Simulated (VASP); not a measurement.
# ZnNi (Pm-3m) in VASP: further runs

ZnNi is run at these levels: PBEsol; tasks: single point.

All numbers are computed with VASP 6.6.1; they aren't measurements. Logs are shortened: lines on timing, memory, paths and dates and some standing lists are left out, and cuts for length are marked.

### 1 The cell of the first run

The structure is cubic, space group Pm-3m (No. 221). Conventional cell: a = 2.908 Å, b = 2.908 Å, c = 2.908 Å, α = 90.00°, β = 90.00°, γ = 90.00°. Within 3.3 Å of Zn (site symmetry m-3m) lie 8 Ni at 2.52 Å and 6 Zn at 2.91 Å. Ni (site symmetry m-3m) has 8 Zn at 2.52 Å and 6 Ni at 2.91 Å within 3.3 Å.

### 2 Single point, PBEsol, collinear spin, ferromagnetic start

The input, INCAR:

```
PREC     = Accurate       # precision mode
ENCUT    = 520            # plane-wave cutoff, eV
EDIFF    = 1E-7           # SCF threshold, eV
ISMEAR   = 0              # smearing method
SIGMA    = 0.15           # smearing width, eV
LREAL    = F              # projectors in reciprocal space
LASPH    = T              # aspherical terms in the spheres
NELM     = 150            # most SCF steps
ALGO     = Normal         # electronic algorithm
ISIF     = 2              # what is computed and relaxed
LWAVE    = F              # write WAVECAR
LCHARG   = T              # write CHGCAR
ISPIN    = 2              # spin polarisation
MAGMOM   = 0 0.18         # initial moments
LORBIT   = 11             # projections on sites
LMAXMIX  = 4              # l up to which the mixer works
GGA      = PS             # functional
LELF     = T              # ELF
LVHAR    = T            
NBANDS   = 22             # bands
```

The input, KPOINTS:

```
regular mesh
0
Gamma
  18 18 18
```

The input, POSCAR:

```
ZnNi
1.0
    2.9083000000      0.0000000000      0.0000000000
    0.0000000000      2.9083000000      0.0000000000
    0.0000000000      0.0000000000      2.9083000000
Zn Ni
1 1
Direct
    0.5000000000      0.5000000000      0.5000000000
    0.0000000000      0.0000000000      0.0000000000
```

Potentials or basis: VASP PAW PBE potentials, release 64 (Zn, Ni).

Run with:

```
$ cat potpaw_PBE.64/Zn/POTCAR potpaw_PBE.64/Ni/POTCAR > POTCAR
$ mpirun -np 1 vasp_std > vasp.out
```

OUTCAR:

```text
PREC = Accurate
   ENCUT = 520
   EDIFF = 1E-7
   ISMEAR = 0
   LREAL = F
   LASPH = T
   NELM = 150
   ISIF = 2
   ISPIN = 2
   LORBIT = 11
   GGA = PS

 ion  position               nearest neighbor table
   1  0.500  0.500  0.500-   2 2.52   2 2.52   2 2.52   2 2.52   2 2.52   2 2.52   2 2.52   2 2.52

   2  0.000  0.000  0.000-   1 2.52   1 2.52   1 2.52   1 2.52   1 2.52   1 2.52   1 2.52   1 2.52

  LATTYP: Found a simple cubic cell.
 ALAT       =     2.9083000000

  Lattice vectors:

 A1 = (   2.9083000000,   0.0000000000,   0.0000000000)
 A2 = (   0.0000000000,   2.9083000000,   0.0000000000)
 A3 = (   0.0000000000,   0.0000000000,   2.9083000000)

Analysis of symmetry for initial positions (statically):
=====================================================================
 Subroutine PRICEL returns:
 Original cell was already a primitive cell.

 Routine SETGRP: Setting up the symmetry group for a
 simple cubic supercell.

 Subroutine GETGRP returns: Found 48 space group operations
 (whereof 48 operations were pure point group operations)
 out of a pool of 48 trial point group operations.

The static configuration has the point symmetry O_h .

Analysis of symmetry for dynamics (positions and initial velocities):
=====================================================================
 Subroutine PRICEL returns:
 Original cell was already a primitive cell.

 Routine SETGRP: Setting up the symmetry group for a
 simple cubic supercell.

 Subroutine GETGRP returns: Found 48 space group operations
 (whereof 48 operations were pure point group operations)
 out of a pool of 48 trial point group operations.

The dynamic configuration has the point symmetry O_h .

Analysis of structural, dynamic, and magnetic symmetry:
=====================================================================
 Subroutine PRICEL returns:
 Original cell was already a primitive cell.

 Routine SETGRP: Setting up the symmetry group for a
 simple cubic supercell.

 Subroutine GETGRP returns: Found 48 space group operations
 (whereof 48 operations were pure point group operations)
 out of a pool of 48 trial point group operations.

The overall configuration has the point symmetry O_h .

 Subroutine INISYM returns: Found 48 space group operations
 (whereof 48 operations are pure point group operations),
 and found     1 'primitive' translations

----------------------------------------------------------------------------------------

                                     Primitive cell

  volume of cell :      24.5990

  direct lattice vectors                    reciprocal lattice vectors
     2.908300000  0.000000000  0.000000000     0.343843482  0.000000000  0.000000000
     0.000000000  2.908300000  0.000000000     0.000000000  0.343843482  0.000000000
     0.000000000  0.000000000  2.908300000     0.000000000  0.000000000  0.343843482

  length of vectors
     2.908300000  2.908300000  2.908300000     0.343843482  0.343843482  0.343843482

  position of ions in fractional coordinates (direct lattice)
     0.500000000  0.500000000  0.500000000
     0.000000000  0.000000000  0.000000000

  ion indices of the primitive-cell ions
   primitive index   ion index
                 1           1
                 2           2

----------------------------------------------------------------------------------------

 KPOINTS: regular mesh

Automatic generation of k-mesh.
 Grid dimensions read from file:
 generate k-points for:   18   18   18

 Generating k-lattice:

  Cartesian coordinates                     Fractional coordinates (reciprocal lattice)
     0.019102416  0.000000000  0.000000000     0.055555556  0.000000000  0.000000000
     0.000000000  0.019102416  0.000000000     0.000000000  0.055555556  0.000000000
     0.000000000  0.000000000  0.019102416     0.000000000  0.000000000  0.055555556

  Length of vectors
     0.019102416  0.019102416  0.019102416

  Shift w.r.t. Gamma in fractional coordinates (k-lattice)
     0.000000000  0.000000000  0.000000000

 Subroutine IBZKPT returns following result:
 ===========================================

 Found    220 irreducible k-points:

 Following reciprocal coordinates:
            Coordinates               Weight
  0.000000  0.000000  0.000000      1.000000
  0.055556  0.000000  0.000000      6.000000
  0.111111  0.000000  0.000000      6.000000
  0.166667  0.000000  0.000000      6.000000
  0.222222  0.000000  0.000000      6.000000
  0.277778  0.000000  0.000000      6.000000
[... 16 lines left out ...]
  0.277778  0.111111  0.000000     24.000000
  0.333333  0.111111  0.000000     24.000000
 [... further k-points ...]
   k-points           NKPTS =    220   k-points in BZ     NKDIM =    220   number of bands    NBANDS=     22
   number of dos      NEDOS =    301   number of ions     NIONS =      2
   total plane-waves  NPLWV =  13824
   dimension x,y,z NGX =    24 NGY =   24 NGZ =   24
   dimension x,y,z NGXF=    48 NGYF=   48 NGZF=   48
   ions per type =               1   1
   NGX,Y,Z   is equivalent  to a cutoff of  13.72, 13.72, 13.72 a.u.
   NGXF,Y,Z  is equivalent  to a cutoff of  27.44, 27.44, 27.44 a.u.
 SYSTEM =  unknown system
   PREC   = accura    normal or accurate (medium, high low for compatibility)
   ISTART =      0    job   : 0-new  1-cont  2-samecut
   ICHARG =      2    charge: 1-file 2-atom 10-const
   ISPIN  =      2    spin polarized calculation?
   LNONCOLLINEAR =      F non collinear calculations
   LSORBIT =      F    spin-orbit coupling
   LASPH  =      T    aspherical Exc in radial PAW
   ENCUT  =  520.0 eV  38.22 Ry    6.18 a.u.   5.41  5.41  5.41*2*pi/ulx,y,z
   NELM   =    150;   NELMIN=  2; NELMDL= -5     # of ELM steps
   EDIFF  = 0.1E-06   stopping-criterion for ELM
   LREAL  =      F    real-space projection
   EDIFFG = 0.1E-05   stopping-criterion for IOM
   NSW    =      0    number of steps for IOM
   IBRION =     -1    ionic relax: 0-MD 1-quasi-New 2-CG
   NFREE  =      0    steps in history (QN), initial steepest desc. (CG)
   ISIF   =      2    stress and relaxation
   ISYM   =      2    0-nonsym 1-usesym 2-fastsym
   POTIM  = 0.5000    time-step for ionic-motion
   TEBEG  =    0.0;   TEEND  =   0.0 temperature during run
   PSTRESS=    0.0 pullay stress
   NELECT =      22.0000    total number of electrons
   NUPDOWN=      -1.0000    fix difference up-down
   EMIN   =  10.00;   EMAX   =-10.00  energy-range for DOS
   EFERMI =   0.00;   METHOD = LEGACY
   ISMEAR =     0;   SIGMA  =   0.15  broadening in eV -4-tet -1-fermi 0-gaus
   EFERMI_NEDOS =   21; number of points for ismear=-14 and -15
   IALGO  =     38    algorithm
   IMIX   =      4    mixing-type and parameters
     AMIX     =   0.40;   BMIX     =  1.00
     AMIX_MAG =   1.60;   BMIX_MAG =  1.00
  volume/ion in A,a.u.               =      12.30        83.00
  Fermi-wavevector in a.u.,A,eV,Ry     =   1.577284  2.980634 33.848905  2.487824
  Thomas-Fermi vector in A             =   2.677989
   LORBIT       =     11    0 simple, 1 ext, 2 COOP (PROOUT), +10 PAW based schemes
   GGA     = PS    functional components
   LHFCALC =     F    Hartree Fock is set to
   AEXX    =    0.0000 exact exchange contribution
   IVDW    =     0    specifies the selected vdW correction
   LEPSILON=     F    determine dielectric tensor
   LRPA    =     F    only Hartree local field effects (RPA)
 spin polarized calculation
 Gauss-broadening in eV      SIGMA  =   0.15
  energy-cutoff  :      520.00
  volume of cell :       24.60
 maximum number of plane-waves:       691
 NGX is ok and might be reduce to    24
   NGX = 11   NGY = 11   NGZ = 11

 number of electron      21.9999998 magnetization      -0.0000535

 number of electron      21.9999998 magnetization       0.0000580

 Free energy of the ion-electron system (eV)
  ---------------------------------------------------
  ext. energy  EPLUGINS =         0.00000000
  ---------------------------------------------------
  free energy    TOTEN  =        -8.20065865 eV

  energy without entropy =       -8.18570582  energy(sigma->0) =       -8.19318223

 E-fermi :   5.7188     XC(G=0): -12.7777

 val. band max:        5.7180438777   @ k =   0.4444   0.3889   0.0556
 cond. band min:       5.7245488798   @ k =   0.4444   0.3333   0.0000
 fundamental gap:      0.0065050022
 Fermi energy:         5.7188069535

 spin component 1

 k-point     1 :       0.0000    0.0000    0.0000
  band No.  band energies     occupation
      1      -4.2191      1.00000
      2      -1.7469      1.00000
      3      -1.7469      1.00000
      4      -0.9965      1.00000
      5      -0.9965      1.00000
      6      -0.9965      1.00000
[... 14 lines left out ...]
     21      32.2928      0.00000
     22      32.2928      0.00000

 k-point     2 :       0.0556    0.0000    0.0000
  band No.  band energies     occupation
      1      -4.1614      1.00000
      2      -1.7401      1.00000
      3      -1.7339      1.00000
      4      -1.0020      1.00000
      5      -1.0020      1.00000
      6      -0.9941      1.00000
[... 14 lines left out ...]
     21      31.3495      0.00000
     22      31.6611      0.00000
[... 523 lines left out ...]
     21      28.4233      0.00000
     22      30.2121      0.00000

 k-point    24 :       0.3333    0.1111    0.0000
  band No.  band energies     occupation
      1      -2.2312      1.00000
      2      -1.5410      1.00000
      3      -1.3218      1.00000
      4      -1.1411      1.00000
      5      -0.9739      1.00000
      6      -0.9715      1.00000
[... 14 lines left out ...]
     21      29.9485      0.00000
     22      30.8192      0.00000

 [... further k-points ...]

 spin component 2

 k-point     1 :       0.0000    0.0000    0.0000
  band No.  band energies     occupation
      1      -4.2191      1.00000
      2      -1.7469      1.00000
      3      -1.7469      1.00000
      4      -0.9965      1.00000
      5      -0.9965      1.00000
      6      -0.9965      1.00000
[... 14 lines left out ...]
     21      32.2929      0.00000
     22      32.2929      0.00000

 k-point     2 :       0.0556    0.0000    0.0000
  band No.  band energies     occupation
      1      -4.1614      1.00000
      2      -1.7401      1.00000
      3      -1.7339      1.00000
      4      -1.0020      1.00000
      5      -1.0020      1.00000
      6      -0.9941      1.00000
[... 14 lines left out ...]
     21      31.3495      0.00000
     22      31.6612      0.00000
[... 523 lines left out ...]
     21      28.4233      0.00000
     22      30.2121      0.00000

 k-point    24 :       0.3333    0.1111    0.0000
  band No.  band energies     occupation
      1      -2.2312      1.00000
      2      -1.5410      1.00000
      3      -1.3218      1.00000
      4      -1.1411      1.00000
      5      -0.9739      1.00000
      6      -0.9715      1.00000
[... 14 lines left out ...]
     21      29.9485      0.00000
     22      30.8192      0.00000

 [... further k-points ...]

------------------------ aborting loop because EDIFF is reached ----------------------------------------

  FORCE on cell =-STRESS in cart. coord.  units (eV):
  Direction    XX          YY          ZZ          XY          YZ          ZX
  --------------------------------------------------------------------------------------
  -------------------------------------------------------------------------------------
  Total       -1.4575891     -1.4575891     -1.4575891      0.0000000      0.0000000     -0.0000000
  in kB      -94.9353810    -94.9353810    -94.9353810      0.0000000      0.0000000     -0.0000000
  external PRESSURE =     -94.9353810 kB  Pullay stress =       0.0000000 kB

 VOLUME and BASIS-vectors are now :
 -----------------------------------------------------------------------------
  energy-cutoff  :      520.00
  volume of cell :       24.60
      direct lattice vectors                 reciprocal lattice vectors
     2.908300000  0.000000000  0.000000000     0.343843482  0.000000000  0.000000000
     0.000000000  2.908300000  0.000000000     0.000000000  0.343843482  0.000000000
     0.000000000  0.000000000  2.908300000     0.000000000  0.000000000  0.343843482

 POSITION                                       TOTAL-FORCE (eV/Angst)
 -----------------------------------------------------------------------------------
      1.45415      1.45415      1.45415         0.000000      0.000000      0.000000
      0.00000      0.00000      0.00000         0.000000      0.000000      0.000000
 -----------------------------------------------------------------------------------
    total drift:                                0.000000      0.000000     -0.000000

  FREE ENERGIE OF THE ION-ELECTRON SYSTEM (eV)
  ---------------------------------------------------
  free  energy   TOTEN  =        -8.2006586470 eV

  energy  without entropy=       -8.1857058226  energy(sigma->0) =       -8.19318223

 total charge

# of ion       s       p       d       tot
------------------------------------------
    1        0.601   0.539   9.744  10.884
    2        0.415   0.407   8.424   9.247
--------------------------------------------------
tot          1.016   0.946  18.169  20.131

 magnetization (x)

# of ion       s       p       d       tot
------------------------------------------
    1       -0.000  -0.000   0.000  -0.000
    2        0.000  -0.000   0.000   0.000
--------------------------------------------------
tot          0.000  -0.000   0.000   0.000
```

Wall time 2.2 min (1 thread of Intel Xeon Platinum 8259CL at 2.50GHz (Skylake/Cascade Lake), shared host); peak memory 0.3 GiB.

What came out:

- Free energy: -8.2007 eV
- Pressure: -9.5 GPa
- Band gap on the k mesh: zero (filled and empty bands overlap)
- Net moment: 0.00 μB per cell
- Valence electrons inside the program's atomic spheres: Zn 10.88; Ni 9.25

Levels at points of the mesh, in eV from the Fermi level:
Spin up:
```csv
k point,band 8,band 9,band 10,band 11,band 12,band 13,band 14,band 15
"(0.00, 0.00, 0.00)",-2.10,-0.89,-0.89,-0.89,7.10,7.10,7.10,12.50
"(0.50, 0.00, 0.00)",-2.20,-1.63,-1.63,-0.96,-0.15,12.85,12.85,13.70
"(0.50, 0.50, 0.00)",-1.32,-1.32,-1.13,-1.13,-0.59,3.31,3.67,14.76
"(0.50, 0.50, 0.50)",-3.10,-0.57,-0.57,4.55,5.31,5.31,5.31,5.83
```
Spin down:
| k point | band 7 | band 8 | band 9 | band 10 | band 11 | band 12 | band 13 | band 14 | band 15 | band 16 |
| --- | --- | --- | --- | --- | --- | --- | --- | --- | --- | --- |
| (0.00, 0.00, 0.00) | -2.10 | -2.10 | -0.89 | -0.89 | -0.89 | 7.10 | 7.10 | 7.10 | 12.50 | 12.50 |
| (0.50, 0.00, 0.00) | -4.65 | -2.20 | -1.63 | -1.63 | -0.96 | -0.15 | 12.85 | 12.85 | 13.70 | 13.70 |
| (0.50, 0.50, 0.00) | -1.88 | -1.32 | -1.32 | -1.13 | -1.13 | -0.59 | 3.31 | 3.67 | 14.76 | 16.52 |
| (0.50, 0.50, 0.50) | -3.10 | -3.10 | -0.57 | -0.57 | 4.55 | 5.31 | 5.31 | 5.31 | 5.83 | 5.83 |

Caveat: the cell stands under tension; the PAW data sets were made with another functional, which shifts forces and pressure a little.

[end of part 1 of 2]
